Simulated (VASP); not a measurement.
# NiAu3 (Pm-3m) in VASP: a series of runs, part 2 of 2

VASP 6.6.1.

## 3. Single point, PBEsol, collinear spin, ferromagnetic start (15.36 Å³/atom)

This run uses another cell than the first one, of 15.36 Å³/atom.

Input file INCAR:

```
PREC     = Accurate       # precision mode
ENCUT    = 520            # plane-wave cutoff, eV
EDIFF    = 1E-6           # SCF threshold, eV
ISMEAR   = -1             # smearing method
SIGMA    = 0.05           # smearing width, eV
LREAL    = False          # projectors in reciprocal space
LASPH    = True           # aspherical terms in the spheres
NELM     = 150            # most SCF steps
ALGO     = Fast           # electronic algorithm
ISIF     = 2              # what is computed and relaxed
LWAVE    = False          # write WAVECAR
LCHARG   = False          # write CHGCAR
ISPIN    = 2              # spin polarisation
MAGMOM   = 0 0 0 1        # initial moments
LORBIT   = 11             # projections on sites
LMAXMIX  = 4              # l up to which the mixer works
GGA      = PS             # functional
NBANDS   = 34             # bands
```

Input file KPOINTS:

```
Automatic mesh
0
Gamma
  7 7 7
```

Input file POSCAR:

```
NiAu3
1.0
    3.9459374164      0.0000000000      0.0000000000
    0.0000000000      3.9459374164      0.0000000000
    0.0000000000      0.0000000000      3.9459374164
Au Ni
3 1
Direct
    0.5000000000      0.5000000000      0.0000000000
    0.0000000000      0.5000000000      0.5000000000
    0.5000000000      0.0000000000      0.5000000000
    0.0000000000      0.0000000000      0.0000000000
```

Potentials or basis: VASP PAW PBE potentials, release 64 (Au, Ni).

On the command line:

```
$ cat potpaw_PBE.64/Au/POTCAR potpaw_PBE.64/Ni/POTCAR > POTCAR
$ mpirun -np 1 vasp_std > vasp.out
```

Run time: 45 s. Hardware: 1 thread of Intel Xeon 6975P-C (Granite Rapids), shared host; peak memory 0.21 GiB.

Results (log left out):

- Free energy: -17.6154 eV
- Pressure: 0.4 GPa
- Net moment: 0.00 μB per cell
- Valence electrons inside the program's atomic spheres: Au 9.72; Ni 9.09

Levels at points of the mesh, in eV from the Fermi level:
Spin up:
```tsv
k point	band 17	band 18	band 19	band 20	band 21	band 22	band 23	band 24	band 25	band 26
(0.00, 0.00, 0.00)	-0.32	-0.32	-0.05	-0.05	-0.05	1.29	1.29	1.29	6.54	6.54
```
Spin down:
```csv
k point,band 19,band 20,band 21,band 22,band 23,band 24
"(0.00, 0.00, 0.00)",-0.05,-0.05,-0.05,1.29,1.29,1.29
```

Caveat: the moments typed at the start vanished in this run; the PAW data sets were made with another functional, which shifts forces and pressure a little; spin-orbit coupling is left out, which moves the levels of the heavy elements.

## 4. Single point, PBEsol, collinear spin, ferromagnetic start (15.69 Å³/atom)

This run uses another cell than the first one, of 15.69 Å³/atom.

Input file INCAR:

```
PREC     = Accurate       # precision mode
ENCUT    = 520            # plane-wave cutoff, eV
EDIFF    = 1E-6           # SCF threshold, eV
ISMEAR   = -1             # smearing method
SIGMA    = 0.05           # smearing width, eV
LREAL    = F              # projectors in reciprocal space
LASPH    = T              # aspherical terms in the spheres
NELM     = 150            # most SCF steps
ALGO     = Normal         # electronic algorithm
ISIF     = 2              # what is computed and relaxed
LWAVE    = F              # write WAVECAR
LCHARG   = F              # write CHGCAR
ISPIN    = 2              # spin polarisation
MAGMOM   = 0 0 0 1        # initial moments
LORBIT   = 11             # projections on sites
LMAXMIX  = 4              # l up to which the mixer works
GGA      = PS             # functional
NBANDS   = 34             # bands
```

KPOINTS is that of step 3.

Input file POSCAR:

```
NiAu3
1.0
    3.9737266236      0.0000000000      0.0000000000
    0.0000000000      3.9737266236      0.0000000000
    0.0000000000      0.0000000000      3.9737266236
Au Ni
3 1
Direct
    0.5000000000      0.5000000000      0.0000000000
    0.0000000000      0.5000000000      0.5000000000
    0.5000000000      0.0000000000      0.5000000000
    0.0000000000      0.0000000000      0.0000000000
```

On the command line:

```
$ cat potpaw_PBE.64/Au/POTCAR potpaw_PBE.64/Ni/POTCAR > POTCAR
$ mpirun -np 1 vasp_std > vasp.out
```

Run time: 46 s. Hardware: 1 thread of Intel Xeon 6975P-C (Granite Rapids), shared host; peak memory 0.21 GiB.

It converged, with:

- Free energy: -17.6036 eV
- Pressure: -3.3 GPa
- Net moment: 0.00 μB per cell
- Valence electrons inside the program's atomic spheres: Au 9.69; Ni 9.05

Levels at points of the mesh, in eV from the Fermi level:
Spin up:
| k point | band 18 | band 19 | band 20 | band 21 | band 22 | band 23 | band 24 | band 25 |
| --- | --- | --- | --- | --- | --- | --- | --- | --- |
| (0.00, 0.00, 0.00) | -0.31 | -0.05 | -0.05 | -0.05 | 1.33 | 1.33 | 1.33 | 6.35 |
Spin down:
```tsv
k point	band 18	band 19	band 20	band 21	band 22	band 23	band 24	band 25
(0.00, 0.00, 0.00)	-0.31	-0.06	-0.06	-0.06	1.33	1.33	1.33	6.35
```

Caveat: the cell stands under tension; the moments typed at the start vanished in this run; the PAW data sets were made with another functional, which shifts forces and pressure a little; spin-orbit coupling is left out, which moves the levels of the heavy elements.

## 5. Single point, PBEsol, collinear spin, ferromagnetic start (16.01 Å³/atom)

This run uses another cell than the first one, of 16.01 Å³/atom.

Input file INCAR:

```
SYSTEM = NiAu3
PREC = Accurate
ENCUT = 520
EDIFF = 1E-6
ISMEAR = -1
SIGMA = 0.05
LREAL = .False.
LASPH = .True.
NELM = 150
ALGO = Normal
ISIF = 2
LWAVE = .False.
LCHARG = .False.
ISPIN = 2
MAGMOM = 0 0 0 1
LORBIT = 11
LMAXMIX = 4
GGA = PS
NBANDS = 34
```

Input file KPOINTS:

```
regular mesh
0
Gamma
  7 7 7
  0 0 0
```

Input file POSCAR:

```
NiAu3
1.0
    4.0011325008      0.0000000000      0.0000000000
    0.0000000000      4.0011325008      0.0000000000
    0.0000000000      0.0000000000      4.0011325008
Au Ni
3 1
Direct
    0.5000000000      0.5000000000      0.0000000000
    0.0000000000      0.5000000000      0.5000000000
    0.5000000000      0.0000000000      0.5000000000
    0.0000000000      0.0000000000      0.0000000000
```

On the command line:

```
$ cat potpaw_PBE.64/Au/POTCAR potpaw_PBE.64/Ni/POTCAR > POTCAR
$ mpirun -np 1 vasp_std > vasp.out
```

It took 41 s on 1 thread of Intel Xeon 6975P-C (Granite Rapids), shared host; peak memory 0.22 GiB.

The run converged. Its results:

| Quantity | Value |
| --- | --- |
| Free energy | -17.5636 eV |
| Pressure | -6.6 GPa |
| Net moment | 0.00 μB per cell |
| Valence electrons inside the program's atomic spheres | Au 9.66; Ni 9.03 |

Levels at points of the mesh, in eV from the Fermi level:
Spin up:
```tsv
k point	band 19	band 20	band 21	band 22	band 23	band 24
(0.00, 0.00, 0.00)	-0.06	-0.06	-0.06	1.37	1.37	1.37
```
Spin down:
| k point | band 19 | band 20 | band 21 | band 22 | band 23 | band 24 |
| --- | --- | --- | --- | --- | --- | --- |
| (0.00, 0.00, 0.00) | -0.06 | -0.06 | -0.06 | 1.37 | 1.37 | 1.37 |

Caveat: the cell stands under tension; the moments typed at the start vanished in this run; the PAW data sets were made with another functional, which shifts forces and pressure a little; spin-orbit coupling is left out, which moves the levels of the heavy elements.

## 6. Single point, PBEsol, collinear spin, ferromagnetic start

This run uses another cell than the first one, of 16.34 Å³/atom.

Input file INCAR:

```
PREC     = Accurate       # precision mode
ENCUT    = 520            # plane-wave cutoff, eV
EDIFF    = 1E-7           # SCF threshold, eV
ISMEAR   = -1             # smearing method
SIGMA    = 0.05           # smearing width, eV
LREAL    = False          # projectors in reciprocal space
LASPH    = True           # aspherical terms in the spheres
NELM     = 150            # most SCF steps
ALGO     = Normal         # electronic algorithm
ISIF     = 2              # what is computed and relaxed
LWAVE    = False          # write WAVECAR
LCHARG   = True           # write CHGCAR
ISPIN    = 2              # spin polarisation
MAGMOM   = 0 0 0 1        # initial moments
LORBIT   = 11             # projections on sites
LMAXMIX  = 4              # l up to which the mixer works
GGA      = PS             # functional
LELF     = True           # ELF
LVHAR    = True         
NBANDS   = 34             # bands
```

Input file KPOINTS:

```
Automatic mesh
0
Gamma
  7 7 7
```

Input file POSCAR:

```
NiAu3
1.0
    4.0281680000      0.0000000000      0.0000000000
    0.0000000000      4.0281680000      0.0000000000
    0.0000000000      0.0000000000      4.0281680000
Au Ni
3 1
Direct
    0.5000000000      0.5000000000      0.0000000000
    0.0000000000      0.5000000000      0.5000000000
    0.5000000000      0.0000000000      0.5000000000
    0.0000000000      0.0000000000      0.0000000000
```

Potentials or basis: VASP PAW PBE potentials, release 64 (Au, Ni).

On the command line:

```
$ cat potpaw_PBE.64/Au/POTCAR potpaw_PBE.64/Ni/POTCAR > POTCAR
$ mpirun -np 1 vasp_std > vasp.out
```

Wall time 58 s (1 thread of Intel Xeon 6975P-C (Granite Rapids), shared host); peak memory 0.22 GiB.

The run converged. Its results:

| Property | Result |
| --- | --- |
| Free energy | -17.4993 eV |
| Pressure | -9.3 GPa |
| Net moment | 0.00 μB per cell |
| Valence electrons inside the program's atomic spheres | Au 9.64; Ni 9.00 |

Levels at points of the mesh, in eV from the Fermi level:
Spin up:
| k point | band 19 | band 20 | band 21 | band 22 | band 23 | band 24 |
| --- | --- | --- | --- | --- | --- | --- |
| (0.00, 0.00, 0.00) | -0.06 | -0.06 | -0.06 | 1.41 | 1.41 | 1.41 |
Spin down:
```csv
k point,band 17,band 18,band 19,band 20,band 21,band 22,band 23,band 24,band 25,band 26
"(0.00, 0.00, 0.00)",-0.30,-0.30,-0.06,-0.06,-0.06,1.41,1.41,1.41,6.00,6.00
```

Caveat: the cell stands under tension; the moments typed at the start vanished in this run; the PAW data sets were made with another functional, which shifts forces and pressure a little; spin-orbit coupling is left out, which moves the levels of the heavy elements.

## 7. Summary

```tsv
cell	gap on the mesh (eV)	pressure (GPa)	moment (μB)
a = 4.107 Å, 4 atoms	none	-15.6	0.00
a = 3.946 Å, 4 atoms	none	0.4	0.00
a = 3.974 Å, 4 atoms	none	-3.3	0.00
a = 4.001 Å, 4 atoms	none	-6.6	0.00
a = 4.028 Å, 4 atoms	none	-9.3	0.00
```

Alike in all rows: task single point; level PBEsol; potentials or basis VASP PAW PBE potentials, release 64 (Au, Ni); spin collinear, ferromagnetic start; k mesh 7 × 7 × 7; cutoff (eV) 520; smearing fermi-dirac 0.05 eV.

Caveats: the moments typed at the start vanished in this run; the PAW data sets were made with another functional, which shifts forces and pressure a little; spin-orbit coupling is left out, which moves the levels of the heavy elements; the cell stands under tension (at least some runs).

Total energies depend on the potentials used, so only differences within one code and one set of settings carry meaning.
